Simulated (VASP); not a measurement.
# LuAg3 (Fm-3m) in VASP: single point with LDA

Aim: the single point of LuAg3 with LDA.

All numbers are computed with VASP 6.6.1; they aren't measurements. Logs are shortened: lines on timing, memory, paths and dates and some standing lists are left out, and cuts for length are marked.

## Step 1: The cell of the first run

It takes space group Fm-3m (No. 225, cubic). The conventional cell has a = 6.763 Å, b = 6.763 Å, c = 6.763 Å, α = 90.00°, β = 90.00°, γ = 90.00°. Within 3.9 Å of Lu (site symmetry m-3m) lie 14 Ag at 2.93 to 3.38 Å. Ag (site symmetry -43m) has 10 Ag at 2.93 to 3.38 Å and 4 Lu at 2.93 Å within 3.9 Å. Ag (site symmetry m-3m) has 8 Ag at 2.93 Å and 6 Lu at 3.38 Å within 3.9 Å.

## Step 2: Single point, LDA

File INCAR:

```
SYSTEM = LuAg3
  PREC = Accurate
  ENCUT = 520
  EDIFF = 1E-6
  ISMEAR = -1
  SIGMA = 0.02
  LREAL = .False.
  LASPH = .True.
  NELM = 80
  ALGO = Normal
  ISIF = 2
  LWAVE = .False.
  LCHARG = .False.
  GGA = CA
  NBANDS = 37
```

File KPOINTS:

```
regular mesh
0
Gamma
  4 4 4
  0 0 0
```

File POSCAR:

```
LuAg3
1.0
    0.0000000000      3.3815912300      3.3815912300
    3.3815912300      0.0000000000      3.3815912300
    3.3815912300      3.3815912300      0.0000000000
Lu Ag
1 3
Direct
    0.0000000000      0.0000000000      0.0000000000
    0.2500000007      0.2500000007      0.2500000007
    0.7500000007      0.7500000007      0.7500000007
    0.5000000000      0.5000000000      0.5000000000
```

Potentials or basis: VASP PAW PBE potentials, release 64 (Lu, Ag).

Launch:

```console
cat potpaw_PBE.64/Lu/POTCAR potpaw_PBE.64/Ag/POTCAR > POTCAR
mpirun -np 1 vasp_std > vasp.out
```

OUTCAR:

```text
SYSTEM = LuAg3
   PREC = Accurate
   ENCUT = 520
   EDIFF = 1E-6
   ISMEAR = -1
   LREAL = .False.
   LASPH = .True.
   NELM = 80
   ISIF = 2
   GGA = CA

 ion  position               nearest neighbor table
   1  0.000  0.000  0.000-   3 2.93   2 2.93   2 2.93   2 2.93   3 2.93   3 2.93   3 2.93   2 2.93
                             4 3.38   4 3.38   4 3.38   4 3.38   4 3.38   4 3.38
   2  0.250  0.250  0.250-   4 2.93   1 2.93   1 2.93   1 2.93   4 2.93   4 2.93   4 2.93   1 2.93
                             3 3.38   3 3.38   3 3.38   3 3.38   3 3.38   3 3.38
   3  0.750  0.750  0.750-   1 2.93   4 2.93   4 2.93   4 2.93   1 2.93   1 2.93   1 2.93   4 2.93
                             2 3.38   2 3.38   2 3.38   2 3.38   2 3.38   2 3.38
   4  0.500  0.500  0.500-   2 2.93   3 2.93   3 2.93   3 2.93   2 2.93   2 2.93   2 2.93   3 2.93
                             1 3.38   1 3.38   1 3.38   1 3.38   1 3.38   1 3.38

  LATTYP: Found a face centered cubic cell.
 ALAT       =     6.7631824600

  Lattice vectors:

 A1 = (   0.0000000000,   3.3815912300,   3.3815912300)
 A2 = (   3.3815912300,   0.0000000000,   3.3815912300)
 A3 = (   3.3815912300,   3.3815912300,   0.0000000000)

Analysis of symmetry for initial positions (statically):
=====================================================================
 Subroutine PRICEL returns:
 Original cell was already a primitive cell.

 Routine SETGRP: Setting up the symmetry group for a
 face centered cubic supercell.

 Subroutine GETGRP returns: Found 48 space group operations
 (whereof 48 operations were pure point group operations)
 out of a pool of 48 trial point group operations.

The static configuration has the point symmetry O_h .

Analysis of symmetry for dynamics (positions and initial velocities):
=====================================================================
 Subroutine PRICEL returns:
 Original cell was already a primitive cell.

 Routine SETGRP: Setting up the symmetry group for a
 face centered cubic supercell.

 Subroutine GETGRP returns: Found 48 space group operations
 (whereof 48 operations were pure point group operations)
 out of a pool of 48 trial point group operations.

The dynamic configuration has the point symmetry O_h .

 Subroutine INISYM returns: Found 48 space group operations
 (whereof 48 operations are pure point group operations),
 and found     1 'primitive' translations

----------------------------------------------------------------------------------------

                                     Primitive cell

  volume of cell :      77.3381

  direct lattice vectors                    reciprocal lattice vectors
     0.000000000  3.381591230  3.381591230    -0.147859385  0.147859385  0.147859385
     3.381591230  0.000000000  3.381591230     0.147859385 -0.147859385  0.147859385
     3.381591230  3.381591230  0.000000000     0.147859385  0.147859385 -0.147859385

  length of vectors
     4.782292180  4.782292180  4.782292180     0.256099967  0.256099967  0.256099967

  position of ions in fractional coordinates (direct lattice)
     0.000000000  0.000000000  0.000000000
     0.250000001  0.250000001  0.250000001
     0.750000001  0.750000001  0.750000001
     0.500000000  0.500000000  0.500000000

  ion indices of the primitive-cell ions
   primitive index   ion index
                 1           1
                 2           2
                 3           3
                 4           4

----------------------------------------------------------------------------------------

 KPOINTS: regular mesh

Automatic generation of k-mesh.
 Grid dimensions read from file:
 generate k-points for:    4    4    4

 Generating k-lattice:

  Cartesian coordinates                     Fractional coordinates (reciprocal lattice)
    -0.036964846  0.036964846  0.036964846     0.250000000  0.000000000  0.000000000
     0.036964846 -0.036964846  0.036964846     0.000000000  0.250000000  0.000000000
     0.036964846  0.036964846 -0.036964846     0.000000000  0.000000000  0.250000000

  Length of vectors
     0.064024992  0.064024992  0.064024992

  Shift w.r.t. Gamma in fractional coordinates (k-lattice)
     0.000000000  0.000000000  0.000000000

 Subroutine IBZKPT returns following result:
 ===========================================

 Found      8 irreducible k-points:

 Following reciprocal coordinates:
            Coordinates               Weight
  0.000000  0.000000  0.000000      1.000000
  0.250000  0.000000  0.000000      8.000000
  0.500000  0.000000  0.000000      4.000000
  0.250000  0.250000  0.000000      6.000000
  0.500000  0.250000  0.000000     24.000000
 -0.250000  0.250000  0.000000     12.000000
  0.500000  0.500000  0.000000      3.000000
 -0.250000  0.500000  0.250000      6.000000
   k-points           NKPTS =      8   k-points in BZ     NKDIM =      8   number of bands    NBANDS=     37
   number of dos      NEDOS =    301   number of ions     NIONS =      4
   total plane-waves  NPLWV =  46656
   dimension x,y,z NGX =    36 NGY =   36 NGZ =   36
   dimension x,y,z NGXF=    72 NGYF=   72 NGZF=   72
   ions per type =               1   3
   NGX,Y,Z   is equivalent  to a cutoff of  12.51, 12.51, 12.51 a.u.
   NGXF,Y,Z  is equivalent  to a cutoff of  25.03, 25.03, 25.03 a.u.
 SYSTEM =  LuAg3
   PREC   = accura    normal or accurate (medium, high low for compatibility)
   ISTART =      0    job   : 0-new  1-cont  2-samecut
   ICHARG =      2    charge: 1-file 2-atom 10-const
   ISPIN  =      1    spin polarized calculation?
   LNONCOLLINEAR =      F non collinear calculations
   LSORBIT =      F    spin-orbit coupling
   LASPH  =      T    aspherical Exc in radial PAW
   ENCUT  =  520.0 eV  38.22 Ry    6.18 a.u.   8.89  8.89  8.89*2*pi/ulx,y,z
   NELM   =     80;   NELMIN=  2; NELMDL= -5     # of ELM steps
   EDIFF  = 0.1E-05   stopping-criterion for ELM
   LREAL  =      F    real-space projection
   EDIFFG = 0.1E-04   stopping-criterion for IOM
   NSW    =      0    number of steps for IOM
   IBRION =     -1    ionic relax: 0-MD 1-quasi-New 2-CG
   NFREE  =      0    steps in history (QN), initial steepest desc. (CG)
   ISIF   =      2    stress and relaxation
   ISYM   =      2    0-nonsym 1-usesym 2-fastsym
   POTIM  = 0.5000    time-step for ionic-motion
   TEBEG  =    0.0;   TEEND  =   0.0 temperature during run
   PSTRESS=    0.0 pullay stress
   NELECT =      58.0000    total number of electrons
   NUPDOWN=      -1.0000    fix difference up-down
   EMIN   =  10.00;   EMAX   =-10.00  energy-range for DOS
   EFERMI =   0.00;   METHOD = LEGACY
   ISMEAR =    -1;   SIGMA  =   0.02  broadening in eV -4-tet -1-fermi 0-gaus
   EFERMI_NEDOS =   21; number of points for ismear=-14 and -15
   IALGO  =     38    algorithm
   IMIX   =      4    mixing-type and parameters
     AMIX     =   0.40;   BMIX     =  1.00
     AMIX_MAG =   1.60;   BMIX_MAG =  1.00
  volume/ion in A,a.u.               =      19.33       130.48
  Fermi-wavevector in a.u.,A,eV,Ry     =   1.487372  2.810726 30.099852  2.212277
  Thomas-Fermi vector in A             =   2.600541
   LORBIT       =      0    0 simple, 1 ext, 2 COOP (PROOUT), +10 PAW based schemes
   GGA     = CA    functional components
   LHFCALC =     F    Hartree Fock is set to
   AEXX    =    0.0000 exact exchange contribution
   IVDW    =     0    specifies the selected vdW correction
   LEPSILON=     F    determine dielectric tensor
   LRPA    =     F    only Hartree local field effects (RPA)
 non-spin polarized calculation
  energy-cutoff  :      520.00
  volume of cell :       77.34
 maximum number of plane-waves:      2120
   NGX = 17   NGY = 17   NGZ = 17

 number of electron      57.9999986 magnetization

 Free energy of the ion-electron system (eV)
  ---------------------------------------------------
  ext. energy  EPLUGINS =         0.00000000
  ---------------------------------------------------
  free energy    TOTEN  =       -17.38240183 eV

  energy without entropy =      -17.37252574  energy(sigma->0) =      -17.37746378

 E-fermi :   6.5326     XC(G=0): -12.2356

 val. band max:        6.5298322989   @ k =   0.2500   0.2500   0.0000
 cond. band min:       6.5827026530   @ k =   0.5000   0.2500   0.0000
 fundamental gap:      0.0528703542
 Fermi energy:         6.5326088917

 k-point     1 :       0.0000    0.0000    0.0000
  band No.  band energies     occupation
      1     -49.9023      2.00000
      2     -20.7750      2.00000
      3     -20.7750      2.00000
      4     -20.7750      2.00000
      5      -1.1941      2.00000
      6       0.2777      2.00000
[... 29 lines left out ...]
     36      11.6221      0.00000
     37      12.2562      0.00000

 k-point     2 :       0.2500    0.0000    0.0000
  band No.  band energies     occupation
      1     -49.9022      2.00000
      2     -20.7819      2.00000
      3     -20.7757      2.00000
      4     -20.7757      2.00000
      5      -0.4560      2.00000
      6       0.5324      2.00000
[... 29 lines left out ...]
     36      12.6905      0.00000
     37      12.8501      0.00000

 k-point     3 :       0.5000    0.0000    0.0000
  band No.  band energies     occupation
      1     -49.9020      2.00000
      2     -20.7887      2.00000
      3     -20.7763      2.00000
      4     -20.7763      2.00000
      5       0.5969      2.00000
      6       0.7652      2.00000
[... 29 lines left out ...]
     36      11.3701      0.00000
     37      14.7978      0.00000

 k-point     4 :       0.2500    0.2500    0.0000
  band No.  band energies     occupation
      1     -49.9021      2.00000
      2     -20.7829      2.00000
      3     -20.7763      2.00000
      4     -20.7763      2.00000
      5      -0.2087      2.00000
      6       0.5065      2.00000
[... 29 lines left out ...]
     36      11.7059      0.00000
     37      12.7336      0.00000

 k-point     5 :       0.5000    0.2500    0.0000
  band No.  band energies     occupation
      1     -49.9020      2.00000
      2     -20.7865      2.00000
      3     -20.7795      2.00000
      4     -20.7769      2.00000
      5       0.4021      2.00000
      6       0.5495      2.00000
[... 29 lines left out ...]
     36      12.2475      0.00000
     37      14.6346      0.00000

 k-point     6 :      -0.2500    0.2500    0.0000
  band No.  band energies     occupation
      1     -49.9020      2.00000
      2     -20.7846      2.00000
      3     -20.7799      2.00000
      4     -20.7764      2.00000
      5       0.2575      2.00000
      6       0.5583      2.00000
[... 29 lines left out ...]
     36      12.0064      0.00000
     37      13.3003      0.00000

 k-point     7 :       0.5000    0.5000    0.0000
  band No.  band energies     occupation
      1     -49.9020      2.00000
      2     -20.7895      2.00000
      3     -20.7775      2.00000
      4     -20.7775      2.00000
      5       0.1436      2.00000
      6       0.3054      2.00000
[... 29 lines left out ...]
     36      12.4871      0.00000
     37      14.7386      0.00000

 k-point     8 :      -0.2500    0.5000    0.2500
  band No.  band energies     occupation
      1     -49.9020      2.00000
      2     -20.7835      2.00000
      3     -20.7835      2.00000
      4     -20.7781      2.00000
      5       0.5074      2.00000
      6       0.5159      2.00000
[... 29 lines left out ...]
     36      13.7436      0.00000
     37      15.1576      0.00000

------------------------ aborting loop because EDIFF is reached ----------------------------------------

  FORCE on cell =-STRESS in cart. coord.  units (eV):
  Direction    XX          YY          ZZ          XY          YZ          ZX
  --------------------------------------------------------------------------------------
  -------------------------------------------------------------------------------------
  Total       -2.7419147     -2.7419147     -2.7419147     -0.0000000      0.0000000      0.0000000
  in kB      -56.8029902    -56.8029902    -56.8029902     -0.0000000      0.0000000      0.0000000
  external PRESSURE =     -56.8029902 kB  Pullay stress =       0.0000000 kB

 VOLUME and BASIS-vectors are now :
 -----------------------------------------------------------------------------
  energy-cutoff  :      520.00
  volume of cell :       77.34
      direct lattice vectors                 reciprocal lattice vectors
     0.000000000  3.381591230  3.381591230    -0.147859385  0.147859385  0.147859385
     3.381591230  0.000000000  3.381591230     0.147859385 -0.147859385  0.147859385
     3.381591230  3.381591230  0.000000000     0.147859385  0.147859385 -0.147859385

 POSITION                                       TOTAL-FORCE (eV/Angst)
 -----------------------------------------------------------------------------------
      0.00000      0.00000      0.00000        -0.000000      0.000000     -0.000000
      1.69080      1.69080      1.69080        -0.000000     -0.000000     -0.000000
      5.07239      5.07239      5.07239         0.000000      0.000000      0.000000
      3.38159      3.38159      3.38159        -0.000000      0.000000     -0.000000
 -----------------------------------------------------------------------------------
    total drift:                               -0.000002     -0.000002     -0.000002

  FREE ENERGIE OF THE ION-ELECTRON SYSTEM (eV)
  ---------------------------------------------------
  free  energy   TOTEN  =       -17.3824018282 eV

  energy  without entropy=      -17.3725257362  energy(sigma->0) =      -17.37746378
```

Wall time 91 s (1 thread of AMD EPYC 7R43 (Zen 3), shared host); peak memory 0.14 GiB.

Results:

```
Free energy            : -17.3824 eV
Pressure               : -5.7 GPa
Band gap on the k mesh : zero (bands 29 and 30 overlap by 2.66 eV)
```

Caveat: the k points lie up to 0.40 Å⁻¹ apart, too coarse for converged energies and pressures of a metal; the PAW data sets were made with another functional, which shifts forces and pressure a little; spin-orbit coupling is left out, which moves the levels of the heavy elements.
